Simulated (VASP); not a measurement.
# PIr2 (Fm-3m) in VASP: further runs, part 2 of 2

VASP 6.6.1.

## (3) Relaxation of the atoms, LDA (a relaxed cell with its volume scaled by 1.02)

Input file INCAR:

```
SYSTEM = PIr2
  PREC = Accurate
  ENCUT = 600
  EDIFF = 1E-7
  ISMEAR = 1
  SIGMA = 0.1
  LREAL = .False.
  LASPH = .True.
  NELM = 80
  ALGO = Normal
  ISIF = 2
  LWAVE = .False.
  LCHARG = .False.
  GGA = CA
  IBRION = 2
  NSW = 40
  EDIFFG = -0.01
```

Input file KPOINTS:

```
Automatic mesh
0
Gamma
  12 12 12
  0 0 0
```

Input file POSCAR:

```
PIr2                                    
1.0
    0.0000000000      2.7770320029      2.7770320029
    2.7770320029      0.0000000000      2.7770320029
    2.7770320029      2.7770320029      0.0000000000
  P               Ir            
     1     2
Direct
     0.0000000000000000    0.0000000000000000    0.0000000000000000
     0.2500000000000000    0.2500000000000000    0.2500000000000000
     0.7500000000000000    0.7500000000000000    0.7500000000000000
```

Potentials or basis: VASP PAW LDA potentials, release 64 (P, Ir).

Command:

```bash
$ cat potpaw_LDA.64/P/POTCAR potpaw_LDA.64/Ir/POTCAR > POTCAR
$ mpirun -np 1 vasp_std > vasp.out
```

OUTCAR:

```text
SYSTEM = PIr2
   PREC = Accurate
   ENCUT = 600
   EDIFF = 1E-7
   ISMEAR = 1
   LREAL = .False.
   LASPH = .True.
   NELM = 80
   ISIF = 2
   GGA = CA
   IBRION = 2
   NSW = 40
   EDIFFG = -0.01

 ion  position               nearest neighbor table
   1  0.000  0.000  0.000-   3 2.40   3 2.40   3 2.40   2 2.40   2 2.40   2 2.40   3 2.40   2 2.40

   2  0.250  0.250  0.250-   1 2.40   1 2.40   1 2.40   1 2.40   3 2.78   3 2.78   3 2.78   3 2.78
                             3 2.78   3 2.78
   3  0.750  0.750  0.750-   1 2.40   1 2.40   1 2.40   1 2.40   2 2.78   2 2.78   2 2.78   2 2.78
                             2 2.78   2 2.78

  LATTYP: Found a face centered cubic cell.
 ALAT       =     5.5540640058

  Lattice vectors:

 A1 = (   0.0000000000,   2.7770320029,   2.7770320029)
 A2 = (   2.7770320029,   0.0000000000,   2.7770320029)
 A3 = (   2.7770320029,   2.7770320029,   0.0000000000)

Analysis of symmetry for initial positions (statically):
=====================================================================
 Subroutine PRICEL returns:
 Original cell was already a primitive cell.

 Routine SETGRP: Setting up the symmetry group for a
 face centered cubic supercell.

 Subroutine GETGRP returns: Found 48 space group operations
 (whereof 48 operations were pure point group operations)
 out of a pool of 48 trial point group operations.

The static configuration has the point symmetry O_h .

Analysis of symmetry for dynamics (positions and initial velocities):
=====================================================================
 Subroutine PRICEL returns:
 Original cell was already a primitive cell.

 Routine SETGRP: Setting up the symmetry group for a
 face centered cubic supercell.

 Subroutine GETGRP returns: Found 48 space group operations
 (whereof 48 operations were pure point group operations)
 out of a pool of 48 trial point group operations.

The dynamic configuration has the point symmetry O_h .

 Subroutine INISYM returns: Found 48 space group operations
 (whereof 48 operations are pure point group operations),
 and found     1 'primitive' translations

----------------------------------------------------------------------------------------

                                     Primitive cell

  volume of cell :      42.8324

  direct lattice vectors                    reciprocal lattice vectors
     0.000000000  2.777032003  2.777032003    -0.180048339  0.180048339  0.180048339
     2.777032003  0.000000000  2.777032003     0.180048339 -0.180048339  0.180048339
     2.777032003  2.777032003  0.000000000     0.180048339  0.180048339 -0.180048339

  length of vectors
     3.927316322  3.927316322  3.927316322     0.311852871  0.311852871  0.311852871

  position of ions in fractional coordinates (direct lattice)
     0.000000000  0.000000000  0.000000000
     0.250000000  0.250000000  0.250000000
     0.750000000  0.750000000  0.750000000

  ion indices of the primitive-cell ions
   primitive index   ion index
                 1           1
                 2           2
                 3           3

----------------------------------------------------------------------------------------

 KPOINTS: Automatic mesh

[... 52 lines left out ...]
   dimension x,y,z NGX =    32 NGY =   32 NGZ =   32
   dimension x,y,z NGXF=    64 NGYF=   64 NGZF=   64
   ions per type =               1   2
   NGX,Y,Z   is equivalent  to a cutoff of  13.55, 13.55, 13.55 a.u.
   NGXF,Y,Z  is equivalent  to a cutoff of  27.09, 27.09, 27.09 a.u.
 SYSTEM =  PIr2
   PREC   = accura    normal or accurate (medium, high low for compatibility)
   ISTART =      0    job   : 0-new  1-cont  2-samecut
   ICHARG =      2    charge: 1-file 2-atom 10-const
   ISPIN  =      1    spin polarized calculation?
   LNONCOLLINEAR =      F non collinear calculations
   LSORBIT =      F    spin-orbit coupling
   LASPH  =      T    aspherical Exc in radial PAW
   ENCUT  =  600.0 eV  44.10 Ry    6.64 a.u.   7.84  7.84  7.84*2*pi/ulx,y,z
   NELM   =     80;   NELMIN=  2; NELMDL= -5     # of ELM steps
   EDIFF  = 0.1E-06   stopping-criterion for ELM
   LREAL  =      F    real-space projection
   EDIFFG = -.1E-01   stopping-criterion for IOM
   NSW    =     40    number of steps for IOM
   IBRION =      2    ionic relax: 0-MD 1-quasi-New 2-CG
   NFREE  =      1    steps in history (QN), initial steepest desc. (CG)
   ISIF   =      2    stress and relaxation
   ISYM   =      2    0-nonsym 1-usesym 2-fastsym
   POTIM  = 0.5000    time-step for ionic-motion
   TEBEG  =    0.0;   TEEND  =   0.0 temperature during run
   PSTRESS=    0.0 pullay stress
   NELECT =      23.0000    total number of electrons
   NUPDOWN=      -1.0000    fix difference up-down
   EMIN   =  10.00;   EMAX   =-10.00  energy-range for DOS
   EFERMI =   0.00;   METHOD = LEGACY
   ISMEAR =     1;   SIGMA  =   0.10  broadening in eV -4-tet -1-fermi 0-gaus
   EFERMI_NEDOS =   21; number of points for ismear=-14 and -15
   IALGO  =     38    algorithm
   IMIX   =      4    mixing-type and parameters
     AMIX     =   0.40;   BMIX     =  1.00
     AMIX_MAG =   1.60;   BMIX_MAG =  1.00
  volume/ion in A,a.u.               =      14.28        96.35
  Fermi-wavevector in a.u.,A,eV,Ry     =   1.330638  2.514541 24.090438  1.770597
  Thomas-Fermi vector in A             =   2.459710
   LORBIT       =      0    0 simple, 1 ext, 2 COOP (PROOUT), +10 PAW based schemes
   GGA     = CA    functional components
   LHFCALC =     F    Hartree Fock is set to
   AEXX    =    0.0000 exact exchange contribution
   IVDW    =     0    specifies the selected vdW correction
   LEPSILON=     F    determine dielectric tensor
   LRPA    =     F    only Hartree local field effects (RPA)
 conjugate gradient relaxation of ions
 non-spin polarized calculation
 Methfessel and Paxton  Order N= 1 SIGMA  =   0.10
  energy-cutoff  :      600.00
  volume of cell :       42.83
 maximum number of plane-waves:      1459
   NGX = 15   NGY = 15   NGZ = 15

 number of electron      22.9999999 magnetization

 Free energy of the ion-electron system (eV)
  ---------------------------------------------------
  ext. energy  EPLUGINS =         0.00000000
  ---------------------------------------------------
  free energy    TOTEN  =       -28.01986431 eV

  energy without entropy =      -28.01955851  energy(sigma->0) =      -28.01976238

 E-fermi :   9.7218     XC(G=0): -13.0743

 val. band max:        9.6878349848   @ k =   0.4167   0.3333   0.0000
 cond. band min:       9.7646031386   @ k =   0.3333   0.1667   0.0000
 fundamental gap:      0.0767681539
 Fermi energy:         9.7217724242

 k-point     1 :       0.0000    0.0000    0.0000
  band No.  band energies     occupation
      1      -4.6611      2.00000
      2       2.2041      2.00000
      3       2.2041      2.00000
      4       2.2041      2.00000
      5       3.8126      2.00000
      6       3.8126      2.00000
      7       9.1659      2.00000
      8       9.1659      2.00000
      9       9.1659      2.00000
     10      10.0868     -0.00000
     11      11.2699     -0.00000
     12      11.2699     -0.00000
     13      14.0686      0.00000
     14      14.0686      0.00000
[... 401 lines left out ...]
      2       2.1379      2.00000
      3       2.9872      2.00000
      4       3.5235      2.00000
      5       5.3467      2.00000
      6       6.0210      2.00000
      7       6.0850      2.00000
      8       6.5542      2.00000
      9       7.1691      2.00000
     10       7.6776      2.00000
     11       7.7789      2.00000
     12       8.4340      2.00000
     13      12.4178      0.00000
     14      13.0082      0.00000
     15      14.4237      0.00000

 [... further k-points ...]

------------------------ aborting loop because EDIFF is reached ----------------------------------------

  FORCE on cell =-STRESS in cart. coord.  units (eV):
  Direction    XX          YY          ZZ          XY          YZ          ZX
  --------------------------------------------------------------------------------------
  -------------------------------------------------------------------------------------
  Total       -1.6050608     -1.6050608     -1.6050608     -0.0000000     -0.0000000      0.0000000
  in kB      -60.0384442    -60.0384442    -60.0384442     -0.0000000     -0.0000000      0.0000000
  external PRESSURE =     -60.0384442 kB  Pullay stress =       0.0000000 kB

 VOLUME and BASIS-vectors are now :
 -----------------------------------------------------------------------------
  energy-cutoff  :      600.00
  volume of cell :       42.83
      direct lattice vectors                 reciprocal lattice vectors
     0.000000000  2.777032003  2.777032003    -0.180048339  0.180048339  0.180048339
     2.777032003  0.000000000  2.777032003     0.180048339 -0.180048339  0.180048339
     2.777032003  2.777032003  0.000000000     0.180048339  0.180048339 -0.180048339

 POSITION                                       TOTAL-FORCE (eV/Angst)
 -----------------------------------------------------------------------------------
      0.00000      0.00000      0.00000        -0.000000     -0.000000     -0.000000
      1.38852      1.38852      1.38852        -0.000000      0.000000     -0.000000
      4.16555      4.16555      4.16555         0.000000      0.000000      0.000000
 -----------------------------------------------------------------------------------
    total drift:                               -0.000000     -0.000000      0.000000

  FREE ENERGIE OF THE ION-ELECTRON SYSTEM (eV)
  ---------------------------------------------------
  free  energy   TOTEN  =       -28.0198643097 eV

  energy  without entropy=      -28.0195585138  energy(sigma->0) =      -28.01976238

 reached required accuracy - stopping structural energy minimisation
```

OSZICAR:

```text
N       E                     dE             d eps       ncg     rms          rms(c)
DAV:   1     0.211805634345E+03    0.21181E+03   -0.11255E+04  2160   0.160E+03
DAV:   2    -0.132123299270E+02   -0.22502E+03   -0.21873E+03  2160   0.422E+02
DAV:   3    -0.288291714847E+02   -0.15617E+02   -0.14947E+02  3081   0.104E+02
DAV:   4    -0.291360390945E+02   -0.30687E+00   -0.30624E+00  2365   0.182E+01
DAV:   5    -0.291453531661E+02   -0.93141E-02   -0.93118E-02  3205   0.248E+00    0.243E+01
DAV:   6    -0.281516228167E+02    0.99373E+00   -0.38449E+00  3303   0.225E+01    0.933E+00
DAV:   7    -0.280491511122E+02    0.10247E+00   -0.91565E-02  2644   0.274E+00    0.469E+00
DAV:   8    -0.280205297410E+02    0.28621E-01   -0.37721E-02  2475   0.128E+00    0.701E-01
DAV:   9    -0.280200061154E+02    0.52363E-03   -0.34184E-03  2750   0.459E-01    0.390E-01
DAV:  10    -0.280198771200E+02    0.12900E-03   -0.51167E-04  2821   0.297E-01    0.383E-02
DAV:  11    -0.280198646803E+02    0.12440E-04   -0.43364E-05  2608   0.802E-02    0.308E-02
DAV:  12    -0.280198644596E+02    0.22071E-06   -0.11023E-06  2877   0.743E-03    0.591E-03
DAV:  13    -0.280198643091E+02    0.15057E-06   -0.49969E-07  2786   0.554E-03    0.151E-03
DAV:  14    -0.280198643097E+02   -0.66893E-09   -0.20359E-08  1234   0.140E-03
   1 F= -.28019864E+02 E0= -.28019762E+02  d E =-.280199E+02
```

CONTCAR:

```text
PIr2
   1.00000000000000
     0.0000000000000000    2.7770320029000000    2.7770320029000000
     2.7770320029000000    0.0000000000000000    2.7770320029000000
     2.7770320029000000    2.7770320029000000    0.0000000000000000
  P               Ir
     1     2
Direct
     0.0000000000000000    0.0000000000000000    0.0000000000000000
     0.2500000000000000    0.2500000000000000    0.2500000000000000
     0.7500000000000000    0.7500000000000000    0.7500000000000000

  0.00000000E+00  0.00000000E+00  0.00000000E+00
  0.00000000E+00  0.00000000E+00  0.00000000E+00
  0.00000000E+00  0.00000000E+00  0.00000000E+00
```

Run time: 18 s. Hardware: 1 thread of Intel Xeon 6975P-C (Granite Rapids), shared host; peak memory 0.19 GiB.

What came out:

- Free energy: -28.0199 eV
- Pressure after relaxing: -6.0 GPa
- Band gap on the k mesh: none (metal or under the smearing width)

Final structure:
```
P Ir
1.0
     0.00000    2.77703    2.77703
     2.77703    0.00000    2.77703
     2.77703    2.77703    0.00000
P Ir
1 2
Direct
  0.00000 0.00000 0.00000
  0.25000 0.25000 0.25000
  0.75000 0.75000 0.75000
```

Levels at points of the mesh, in eV from the Fermi level:
```tsv
k point	band 10	band 11	band 12	band 13	band 14	band 15
(0.00, 0.00, 0.00)	0.37	1.55	1.55	4.35	4.35	4.35
(0.50, 0.00, 0.00)	-2.62	-2.62	-2.48	3.66	4.32	4.32
(0.50, 0.50, 0.00)	-0.87	-0.87	-0.09	1.40	1.65	5.36
```

Caveat: the relaxation stopped at its first step, so nothing moved.
